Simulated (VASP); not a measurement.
# MgCr2O4: magnetic orders, part 2 of 3

Wanted: the lowest of several collinear orders of MgCr2O4. The start is a cell from a database of measured crystal structures.

VASP 6.6.1, plane waves and PAW; the level of theory is named at each step.

Still holding for the runs below: The magnetic state follows from one typed start and may not be the lowest.

So far: Starting point; Magnetic order, start order ferro.

**2. Magnetic order, start order ferro (continued)**

Level of this step: PBE, DFT+U (Cr d 3.5 eV), spin-polarised, from parallel moments; plane waves and PAW (Mg, Cr_pv, O) (VASP).

Spin density in the ac plane of the conventional cell at fractional y = 0.000, with atoms of Mg and Cr and O within 0.2 Å of it.

Ten even steps from '0' (0.0 e/Å³) to '9' (3.5 e/Å³), each cell a mean:
```
0000000000000000
0000000000000000
0000000000000000
0000000000000000
0000000000000000
0000000000000000
0000000000000000
0000000000000000
0000000000000000
0000000000000000
0000000000000000
0000000000000000
0024530000245300
0028951000289510
0025530000255300
0000000000000000
0000000000000000
0000000000000000
0000000000000000
0000000000000000
0000000000000000
0000000000000000
```
Columns run along a (5.9 Å), rows up along c (8.3 Å), edges of the conventional cell, whose origin can differ from the input's. Atoms in or near the plane, at fractional coordinates: Mg at (0.50, 0.75), Mg at (0.00, 0.00), Cr at (0.75, 0.38), Cr at (0.25, 0.38), O at (0.23, 0.62), O at (0.77, 0.62), O at (0.73, 0.13), O at (0.27, 0.13).

Valence density in the ac plane of the conventional cell at fractional y = 0.000, with atoms of Mg and Cr and O within 0.2 Å of it. It is the smooth field of the valence electrons, not physical close to the nuclei.

Values in e/Å³, 22 rows by 16 columns, each cell a mean:
```
 0  0  0  0  0  0  0  0  0  0  0  0  0  0  0  0
 0  0  0  0  0  0  0  0  0  0  0  0  0  0  0  0
 0  0  0  0  0  0  0  0  0  0  0  0  0  0  0  0
 0  0  0  0  0  0  0  0  0  0  0  0  0  0  0  0
 0  0  0  0  0  0  0  0  0  0  0  0  0  0  0  0
 0  0  0  0  0  0  0  0  0  0  0  0  0  0  0  0
 0  0  1  1  1  1  0  0  0  0  0  1  2  1  0  0
 0  1  2  5  5  2  0  0  0  0  1  4  6  4  1  0
 0  1  3  6  6  2  0  0  0  0  1  4  7  4  1  0
 0  0  1  3  3  1  0  0  0  0  1  2  3  2  1  0
 0  0  0  1  1  0  0  0  0  0  0  1  1  1  0  0
 0  0  0  1  1  1  0  0  0  0  0  1  1  1  0  0
 0  0  2  6  7  4  1  0  0  0  2  6  7  4  1  0
 0  0  3 10 11  6  1  0  0  0  3 10 11  6  1  0
 0  0  2  6  7  4  1  0  0  0  2  6  7  4  1  0
 0  0  0  1  1  1  0  0  0  0  0  1  1  1  0  0
 0  0  0  1  1  1  0  0  0  0  0  1  1  0  0  0
 0  0  1  2  3  2  1  0  0  0  1  3  3  1  0  0
 0  0  1  4  7  4  1  0  0  1  3  6  6  2  0  0
 0  0  1  4  6  4  1  0  0  1  2  5  5  2  0  0
 0  0  0  1  2  1  0  0  0  0  1  2  2  1  0  0
 0  0  0  0  0  0  0  0  0  0  0  0  0  0  0  0
```
Columns run along a (5.9 Å), rows up along c (8.3 Å), edges of the conventional cell, whose origin can differ from the input's. Atoms in or near the plane, at fractional coordinates: Mg at (0.50, 0.75), Mg at (0.00, 0.00), Cr at (0.75, 0.38), Cr at (0.25, 0.38), O at (0.23, 0.62), O at (0.77, 0.62), O at (0.73, 0.13), O at (0.27, 0.13).

The largest moment at the end is 2.95 μB, and the moments of the cell sum to 12.00 μB.

**3. Magnetic order, start order antiferro**

This step: PBE, DFT+U (Cr d 3.5 eV), spin-polarised, from moments of both signs; plane waves and PAW (Mg, Cr_pv, O) (VASP 6.6.1).

INCAR

```
SYSTEM = MgCr2O4
PREC = Normal
ENCUT = 480
EDIFF = 1E-06
NELM = 150
ISMEAR = -1
SIGMA = 0.1
LREAL = .FALSE.
ALGO = Normal
GGA = PE
NBANDS = 67
ISPIN = 2
MAGMOM = 0 0 3 3 -3 -3 0 0 0 0 0 0 0 0
LDAU = .TRUE.
LDAUTYPE = 2
LDAUL = -1 2 -1
LDAUU = 0 3.5 0
LDAUJ = 0 0 0
LDAUPRINT = 1
LASPH = .TRUE.
LMAXMIX = 4
LORBIT = 11
LWAVE = .FALSE.
LCHARG = .TRUE.
KPAR = 4
AMIX = 0.2
BMIX = 1E-04
AMIX_MAG = 0.8
BMIX_MAG = 1E-04
```

POSCAR

```
MgCr2O4
1.0
   -2.9459950000      2.9459950000      4.1583850000
    2.9459950000     -2.9459950000      4.1583850000
    2.9459950000      2.9459950000     -4.1583850000
Mg Cr O
2 4 8
Direct
    0.7500000000      0.2500000000      0.5000000000
    0.0000000000      0.0000000000      0.0000000000
    0.3750000000      0.6250000000      0.7500000000
    0.3750000000      0.1250000000      0.7500000000
    0.8750000000      0.6250000000      0.2500000000
    0.3750000000      0.6250000000      0.2500000000
    0.1348000000      0.8665000000      0.2683000000
    0.6165000000      0.8482000000      0.2317000000
    0.5982000000      0.8665000000      0.7317000000
    0.6165000000      0.3848000000      0.7683000000
    0.6152000000      0.3835000000      0.2317000000
    0.1335000000      0.8652000000      0.7317000000
    0.1518000000      0.3835000000      0.7683000000
    0.1335000000      0.4018000000      0.2683000000
```

KPOINTS

```
Automatic mesh
0
Gamma
8 8 8
0 0 0
```

The projector-augmented-wave data sets are Mg, Cr_pv and O (PBE family, release 64).

Command:

```sh
mpirun -np 4 vasp_std
```

The program printed:

```text
[... set-up lines as in an earlier step ...]
 entering main loop
       N       E                     dE             d eps       ncg     rms          rms(c)
DAV:   1     0.128249739702E+04    0.12825E+04   -0.51128E+04 26716   0.153E+03
DAV:   2     0.291414686063E+02   -0.12534E+04   -0.11621E+04 27036   0.473E+02
DAV:   3    -0.116300251809E+03   -0.14544E+03   -0.14234E+03 27760   0.171E+02
DAV:   4    -0.120726896725E+03   -0.44266E+01   -0.43857E+01 30692   0.301E+01
DAV:   5    -0.120826397850E+03   -0.99501E-01   -0.99384E-01 33412   0.444E+00    0.441E+01
DAV:   6    -0.104269079525E+03    0.16557E+02   -0.52865E+01 33412   0.414E+01    0.247E+01
DAV:   7    -0.104069232891E+03    0.19985E+00   -0.14863E+01 31172   0.190E+01    0.193E+01
DAV:   8    -0.104152688851E+03   -0.83456E-01   -0.21527E+00 28153   0.129E+01    0.145E+01
DAV:   9    -0.104263194690E+03   -0.11051E+00   -0.94608E-01 32200   0.102E+01    0.807E+00
DAV:  10    -0.104247893709E+03    0.15301E-01   -0.33513E-01 29408   0.481E+00    0.168E+00
DAV:  11    -0.104234160269E+03    0.13733E-01   -0.85810E-02 29636   0.157E+00    0.705E-01
DAV:  12    -0.104232954150E+03    0.12061E-02   -0.16649E-02 29447   0.607E-01    0.404E-01
DAV:  13    -0.104232588290E+03    0.36586E-03   -0.25352E-03 33597   0.339E-01    0.196E-01
DAV:  14    -0.104232696308E+03   -0.10802E-03   -0.62429E-04 29380   0.108E-01    0.920E-02
DAV:  15    -0.104232751763E+03   -0.55455E-04   -0.14195E-04 30423   0.845E-02    0.372E-02
DAV:  16    -0.104232758440E+03   -0.66762E-05   -0.47376E-05 29278   0.644E-02    0.161E-02
DAV:  17    -0.104232758108E+03    0.33167E-06   -0.76917E-06 25483   0.169E-02
   1 F= -.10423276E+03 E0= -.10423276E+03  d E =-.112617E-06  mag=     0.0000
```

Elapsed: 6.2 min, on 4 MPI ranks of AMD EPYC 7R43, shared host; peak memory 3.9 GiB.

Parts of OUTCAR (step 3):

```text
 Found     95 irreducible k-points:

   k-points           NKPTS =     95   k-points in BZ     NKDIM =     95   number of bands    NBANDS=     67

   NELECT =     100.0000    total number of electrons

atom =   3  type =  2  l = 2

 onsite density matrix

spin component  1

  0.3027  0.0048 -0.0047  0.0112 -0.0007
  0.0048  0.9514  0.0099 -0.0017  0.0017
 -0.0047  0.0099  0.2968  0.0034 -0.0154
  0.0112 -0.0017  0.0034  0.9490 -0.0000
 -0.0007  0.0017 -0.0154 -0.0000  0.9486

spin component  2

  0.2186  0.0018  0.0025 -0.0055  0.0000
  0.0018  0.0488 -0.0039 -0.0004  0.0002
  0.0025 -0.0039  0.2209  0.0011  0.0035
 -0.0055 -0.0004  0.0011  0.0491  0.0005
  0.0000  0.0002  0.0035  0.0005  0.0485

 occupancies and eigenvectors

  o =  0.0479  v =  0.0000  0.0000  0.0000  0.0000  0.0000  0.0104  0.4738  0.0224  0.4892 -0.7319      0.0000  0.0000  0.0000  0.0000  0.0000  0.0000  0.0000  0.0000  0.0000  0.0000
  o =  0.0489  v =  0.0000  0.0000  0.0000  0.0000  0.0000 -0.0114  0.8569  0.0096 -0.0656  0.5111      0.0000  0.0000  0.0000  0.0000  0.0000  0.0000  0.0000  0.0000  0.0000  0.0000
  o =  0.0492  v =  0.0000  0.0000  0.0000  0.0000  0.0000  0.0305 -0.2014 -0.0196  0.8691  0.4503      0.0000  0.0000  0.0000  0.0000  0.0000  0.0000  0.0000  0.0000  0.0000  0.0000
  o =  0.2173  v =  0.0000  0.0000  0.0000  0.0000  0.0000 -0.8448 -0.0215  0.5337  0.0309  0.0111      0.0000  0.0000  0.0000  0.0000  0.0000  0.0000  0.0000  0.0000  0.0000  0.0000
  o =  0.2226  v =  0.0000  0.0000  0.0000  0.0000  0.0000  0.5341 -0.0134  0.8451 -0.0117  0.0170      0.0000  0.0000  0.0000  0.0000  0.0000  0.0000  0.0000  0.0000  0.0000  0.0000
  o =  0.2936  v =  0.4821 -0.0167  0.8756 -0.0128  0.0211  0.0000  0.0000  0.0000  0.0000  0.0000      0.0000  0.0000  0.0000  0.0000  0.0000  0.0000  0.0000  0.0000  0.0000  0.0000
  o =  0.3052  v =  0.8759  0.0008 -0.4822 -0.0128 -0.0106  0.0000  0.0000  0.0000  0.0000  0.0000      0.0000  0.0000  0.0000  0.0000  0.0000  0.0000  0.0000  0.0000  0.0000  0.0000
  o =  0.9479  v = -0.0141 -0.5056 -0.0259 -0.5635  0.6526  0.0000  0.0000  0.0000  0.0000  0.0000      0.0000  0.0000  0.0000  0.0000  0.0000  0.0000  0.0000  0.0000  0.0000  0.0000
  o =  0.9490  v =  0.0125  0.0674 -0.0114  0.7287  0.6813  0.0000  0.0000  0.0000  0.0000  0.0000      0.0000  0.0000  0.0000  0.0000  0.0000  0.0000  0.0000  0.0000  0.0000  0.0000
  o =  0.9529  v = -0.0008  0.8600  0.0032 -0.3887  0.3307  0.0000  0.0000  0.0000  0.0000  0.0000      0.0000  0.0000  0.0000  0.0000  0.0000  0.0000  0.0000  0.0000  0.0000  0.0000

atom =   4  type =  2  l = 2

 onsite density matrix

spin component  1

  0.3027 -0.0112 -0.0047 -0.0048  0.0007
 -0.0112  0.9490 -0.0034 -0.0017 -0.0000
 -0.0047 -0.0034  0.2968 -0.0099  0.0154
 -0.0048 -0.0017 -0.0099  0.9514  0.0017
  0.0007 -0.0000  0.0154  0.0017  0.9486

spin component  2

  0.2186  0.0055  0.0025 -0.0018 -0.0000
  0.0055  0.0491 -0.0011 -0.0004  0.0005
  0.0025 -0.0011  0.2209  0.0039 -0.0035
 -0.0018 -0.0004  0.0039  0.0488  0.0002
 -0.0000  0.0005 -0.0035  0.0002  0.0485

 occupancies and eigenvectors

  o =  0.0479  v =  0.0000  0.0000  0.0000  0.0000  0.0000  0.0104 -0.4892  0.0224 -0.4738  0.7319      0.0000  0.0000  0.0000  0.0000  0.0000  0.0000  0.0000  0.0000  0.0000  0.0000
  o =  0.0489  v =  0.0000  0.0000  0.0000  0.0000  0.0000  0.0114 -0.0656 -0.0096  0.8569  0.5111      0.0000  0.0000  0.0000  0.0000  0.0000  0.0000  0.0000  0.0000  0.0000  0.0000
  o =  0.0492  v =  0.0000  0.0000  0.0000  0.0000  0.0000 -0.0305  0.8691  0.0196 -0.2014  0.4503      0.0000  0.0000  0.0000  0.0000  0.0000  0.0000  0.0000  0.0000  0.0000  0.0000
  o =  0.2173  v =  0.0000  0.0000  0.0000  0.0000  0.0000 -0.8448 -0.0309  0.5337  0.0215 -0.0111      0.0000  0.0000  0.0000  0.0000  0.0000  0.0000  0.0000  0.0000  0.0000  0.0000
  o =  0.2226  v =  0.0000  0.0000  0.0000  0.0000  0.0000  0.5341  0.0117  0.8451  0.0134 -0.0170      0.0000  0.0000  0.0000  0.0000  0.0000  0.0000  0.0000  0.0000  0.0000  0.0000
  o =  0.2936  v = -0.4821 -0.0128 -0.8756 -0.0167  0.0211  0.0000  0.0000  0.0000  0.0000  0.0000      0.0000  0.0000  0.0000  0.0000  0.0000  0.0000  0.0000  0.0000  0.0000  0.0000
  o =  0.3052  v =  0.8759  0.0128 -0.4822 -0.0008  0.0106  0.0000  0.0000  0.0000  0.0000  0.0000      0.0000  0.0000  0.0000  0.0000  0.0000  0.0000  0.0000  0.0000  0.0000  0.0000
  o =  0.9479  v =  0.0141 -0.5635  0.0259 -0.5056  0.6526  0.0000  0.0000  0.0000  0.0000  0.0000      0.0000  0.0000  0.0000  0.0000  0.0000  0.0000  0.0000  0.0000  0.0000  0.0000
  o =  0.9490  v = -0.0125  0.7287  0.0114  0.0674  0.6813  0.0000  0.0000  0.0000  0.0000  0.0000      0.0000  0.0000  0.0000  0.0000  0.0000  0.0000  0.0000  0.0000  0.0000  0.0000
  o =  0.9529  v =  0.0008 -0.3887 -0.0032  0.8600  0.3307  0.0000  0.0000  0.0000  0.0000  0.0000      0.0000  0.0000  0.0000  0.0000  0.0000  0.0000  0.0000  0.0000  0.0000  0.0000

atom =   5  type =  2  l = 2

 onsite density matrix

spin component  1

  0.2186 -0.0018  0.0025  0.0055  0.0000
 -0.0018  0.0488  0.0039 -0.0004 -0.0002
  0.0025  0.0039  0.2209 -0.0011  0.0035
  0.0055 -0.0004 -0.0011  0.0491 -0.0005
  0.0000 -0.0002  0.0035 -0.0005  0.0485

spin component  2

  0.3027 -0.0048 -0.0047 -0.0112 -0.0007
 -0.0048  0.9514 -0.0099 -0.0017 -0.0017
 -0.0047 -0.0099  0.2968 -0.0034 -0.0154
[...]
o =  0.2936  v =  0.0000  0.0000  0.0000  0.0000  0.0000 -0.4821  0.0128 -0.8756  0.0167  0.0211      0.0000  0.0000  0.0000  0.0000  0.0000  0.0000  0.0000  0.0000  0.0000  0.0000
  o =  0.3052  v =  0.0000  0.0000  0.0000  0.0000  0.0000  0.8759 -0.0128 -0.4822  0.0008  0.0106      0.0000  0.0000  0.0000  0.0000  0.0000  0.0000  0.0000  0.0000  0.0000  0.0000
  o =  0.9479  v =  0.0000  0.0000  0.0000  0.0000  0.0000  0.0141  0.5635  0.0259  0.5056  0.6526      0.0000  0.0000  0.0000  0.0000  0.0000  0.0000  0.0000  0.0000  0.0000  0.0000
  o =  0.9490  v =  0.0000  0.0000  0.0000  0.0000  0.0000 -0.0125 -0.7287  0.0114 -0.0674  0.6813      0.0000  0.0000  0.0000  0.0000  0.0000  0.0000  0.0000  0.0000  0.0000  0.0000
  o =  0.9529  v =  0.0000  0.0000  0.0000  0.0000  0.0000  0.0008  0.3887 -0.0032 -0.8600  0.3307      0.0000  0.0000  0.0000  0.0000  0.0000  0.0000  0.0000  0.0000  0.0000  0.0000

 E-fermi :   6.2243

 spin component 1
 k-point     1 :       0.0000    0.0000    0.0000
  band No.  band energies     occupation
    ...
     46       3.5419      1.00000
     47       3.6743      1.00000
     48       3.7365      1.00000
     49       3.9316      1.00000
     50       4.0050      1.00000
     51       8.4901      0.00000
     52       8.5839      0.00000
     53       8.6730      0.00000
     54       8.7580      0.00000
     55       8.8385      0.00000
    ...

 k-point     2 :       0.1250   -0.0000    0.0000
  band No.  band energies     occupation
    ...
     46       3.5442      1.00000
     47       3.7509      1.00000
     48       3.8227      1.00000
     49       3.9381      1.00000
     50       4.0800      1.00000
     51       8.5110      0.00000
     52       8.5674      0.00000
     53       8.6442      0.00000
     54       8.8015      0.00000
     55       8.8038      0.00000
    ...

 k-point     3 :       0.2500   -0.0000    0.0000
  band No.  band energies     occupation
    ...
     46       3.5420      1.00000
     47       3.8850      1.00000
     48       3.9535      1.00000
     49       3.9642      1.00000
     50       4.1673      1.00000
     51       8.4527      0.00000
     52       8.5485      0.00000
     53       8.6272      0.00000
     54       8.7278      0.00000
     55       8.9646      0.00000
    ...

 k-point     4 :       0.3750   -0.0000    0.0000
  band No.  band energies     occupation
    ...
     46       3.5759      1.00000
     47       3.9489      1.00000
     48       4.0023      1.00000
     49       4.0557      1.00000
     50       4.2280      1.00000
     51       8.3328      0.00000
     52       8.5340      0.00000
     53       8.6187      0.00000
     54       8.7112      0.00000
     55       9.2008      0.00000
    ...

  Total        7.3188379      7.3188379      7.2633490     -0.1346072      0.0000000      0.0000000
  in kB       81.2276737     81.2276737     80.6118331     -1.4939299      0.0000000      0.0000000
  external PRESSURE =      81.0223935 kB  Pullay stress =       0.0000000 kB

 POSITION                                       TOTAL-FORCE (eV/Angst)
 -----------------------------------------------------------------------------------
      0.00000      2.94599      2.07919         0.000000     -0.000000      0.000000
      0.00000      0.00000      0.00000         0.000000     -0.000000      0.000000
      2.94599      1.47300      1.03960         0.000000     -0.000000      0.000000
      1.47300      2.94599     -1.03960         0.000000     -0.000000      0.000000
      0.00000      1.47300      5.19798         0.000000     -0.000000      0.000000
      1.47300      0.00000      3.11879         0.000000     -0.000000      0.000000
      2.94599     -1.36517      3.04810        -0.046334      0.273293     -0.251946
      1.36517     -0.00000      5.12729        -0.273293      0.046334     -0.251946
      2.94600      1.36517      3.04810         0.046334     -0.273293     -0.251946
      1.58082      2.94599      0.96890         0.273293     -0.046334     -0.251946
     -0.00000      1.36517      3.18948         0.046334     -0.273293      0.251946
      4.31117      0.00000      1.11029        -0.273293      0.046334      0.251946
      2.94599      1.58082     -0.96890        -0.046334      0.273293      0.251946
      1.58082     -0.00000      1.11029         0.273293     -0.046334      0.251946
 -----------------------------------------------------------------------------------
    total drift:                                0.000000      0.000000     -0.000000

  FREE ENERGIE OF THE ION-ELECTRON SYSTEM (eV)
  ---------------------------------------------------
  free  energy   TOTEN  =      -104.2327581079 eV

  energy  without entropy=     -104.2327579953  energy(sigma->0) =     -104.23275805

 total charge
# of ion       s       p       d       tot
------------------------------------------
    1        0.168   0.197   0.086   0.451
    2        0.168   0.197   0.086   0.451
    3        0.302   6.350   4.004  10.655
    4        0.302   6.350   4.004  10.655
    5        0.302   6.350   4.004  10.655
    6        0.302   6.350   4.004  10.655
    7        1.558   3.537   0.000   5.095
    8        1.558   3.537   0.000   5.095
    9        1.558   3.537   0.000   5.095
   10        1.558   3.537   0.000   5.095
   11        1.558   3.537   0.000   5.095
   12        1.558   3.537   0.000   5.095
   13        1.558   3.537   0.000   5.095
   14        1.558   3.537   0.000   5.095
--------------------------------------------------
tot         14.004  54.093  16.188  84.284

 magnetization (x)
# of ion       s       p       d       tot
------------------------------------------
    1        0.000   0.000   0.000   0.000
    2        0.000   0.000   0.000   0.000
    3        0.020   0.027   2.857   2.904
    4        0.020   0.027   2.857   2.904
    5       -0.020  -0.027  -2.857  -2.904
    6       -0.020  -0.027  -2.857  -2.904
    7        0.001   0.005   0.000   0.005
    8        0.001   0.005   0.000   0.005
    9       -0.001  -0.005   0.000  -0.005
   10       -0.001  -0.005   0.000  -0.005
   11        0.001   0.005   0.000   0.005
   12       -0.001  -0.005   0.000  -0.005
   13       -0.001  -0.005   0.000  -0.005
   14        0.001   0.005   0.000   0.005
--------------------------------------------------
tot          0.000   0.000   0.000   0.000

[... 7 parts as in an earlier step ...]

[... 9 further parts left out ...]
```

This step gave:

- electronic cycles: 17
- free energy (TOTEN): -104.2328 eV
- Fermi energy: 6.224 eV
- gap on the k-mesh: 3.005 eV
- least direct gap on the k-mesh: 3.005 eV

Spin moment in the PAW sphere by atom:

| atom | spin moment in the PAW sphere (μB) |
| --- | --- |
| Mg1 | 0.00 |
| Mg2 | 0.00 |
| Cr3 | 2.90 |
| Cr4 | 2.90 |
| Cr5 | -2.90 |
| Cr6 | -2.90 |
| O7 | 0.01 |
| O8 | 0.01 |
| O9 | -0.01 |
| O10 | -0.01 |
| O11 | 0.01 |
| O12 | -0.01 |
| O13 | -0.01 |
| O14 | 0.01 |

Force by atom:

| atom | x (eV/Å) | y (eV/Å) | z (eV/Å) | size |
| --- | --- | --- | --- | --- |
| Mg1 | 0.000 | 0.000 | 0.000 | 0.000 |
| Mg2 | 0.000 | 0.000 | 0.000 | 0.000 |
| Cr3 | 0.000 | 0.000 | 0.000 | 0.000 |
| Cr4 | 0.000 | 0.000 | 0.000 | 0.000 |
| Cr5 | 0.000 | 0.000 | 0.000 | 0.000 |
| Cr6 | 0.000 | 0.000 | 0.000 | 0.000 |
| O7 | -0.046 | 0.273 | -0.252 | 0.375 |
| O8 | -0.273 | 0.046 | -0.252 | 0.375 |
| O9 | 0.046 | -0.273 | -0.252 | 0.375 |
| O10 | 0.273 | -0.046 | -0.252 | 0.375 |
| O11 | 0.046 | -0.273 | 0.252 | 0.375 |
| O12 | -0.273 | 0.046 | 0.252 | 0.375 |
| O13 | -0.046 | 0.273 | 0.252 | 0.375 |
| O14 | 0.273 | -0.046 | 0.252 | 0.375 |

Spin density in the ac plane of the conventional cell at fractional y = 0.000, with atoms of Mg and Cr and O within 0.2 Å of it.

Ten even steps from '_' (-3.4 e/Å³) to '@' (3.4 e/Å³), each cell a mean:
```
++++++++++++++++++============++
++++++++++++++++================
++++++++++++++++================
++++++++++++++++++==============
++++++++++++++++++++============
++++++++++++++++++++++========++
++++++++++======++++++========++
======++++======++++++++==++++++
++====++++====++++++++====++++++
++++++++++++++==++++============
================++++++++++++++++
================++++++++++++++++
====--::::--====++++**####**++++
====--____::====++++**@@@@##++++
====--::::--====++++**####**++++
================++++++++++++++++
================++++++++++++++++
++==++++++++++++++==========++++
++++==++++======++++++====++++++
++======++======++++++====++++++
++====++++++++==++++======++++++
++++++++++++++++++==========++++
```
Columns run along a (5.9 Å), rows up along c (8.3 Å), edges of the conventional cell, whose origin can differ from the input's. Atoms in or near the plane, at fractional coordinates: Mg at (0.50, 0.75), Mg at (0.00, 0.00), Cr at (0.75, 0.38), Cr at (0.25, 0.38), O at (0.23, 0.62), O at (0.77, 0.62), O at (0.73, 0.13), O at (0.27, 0.13).

Valence density in the ac plane of the conventional cell at fractional y = 0.000, with atoms of Mg and Cr and O within 0.2 Å of it. It is the smooth field of the valence electrons, not physical close to the nuclei.

Ten even steps from '0' (0 e/Å³) to '9' (11 e/Å³), each cell a mean:
```
0000000000000000
0000000000000000
0000000000000000
0000000000000000
0000000000000000
0000000000000000
0001100000001000
0014410000035300
0025510000036310
0012200000012100
0000000000000000
0001100000001000
0015630000156300
0028950000289500
0015630000156300
0001100000011000
0000000000000000
0001210000122000
0003631000255100
0003530000144100
0001110000011000
0000000000000000
```
Columns run along a (5.9 Å), rows up along c (8.3 Å), edges of the conventional cell, whose origin can differ from the input's. Atoms in or near the plane, at fractional coordinates: Mg at (0.50, 0.75), Mg at (0.00, 0.00), Cr at (0.75, 0.38), Cr at (0.25, 0.38), O at (0.23, 0.62), O at (0.77, 0.62), O at (0.73, 0.13), O at (0.27, 0.13).

The largest moment at the end is 2.90 μB, and the moments of the cell sum to 0.00 μB.

(Continued in part 3 of 3.)

[Lines on the potential files, build, host, timing and source positions are cut from VASP's logs without a mark.]

[Logs are printed without paths, hosts, clocks, repeated set-up lines and the standing remarks that a program may print on its own settings, such as how far it seeks lower states.]

[Hosts, paths, dates, database ids (printed as entryN), source tags and the programs' standing remarks are cut or masked in the printed files.]

[Runs that stopped without an error message from VASP are left out.]

[In band tables of VASP the shares of atoms and orbitals are scaled to a sum of 1 inside the atoms' spheres.]
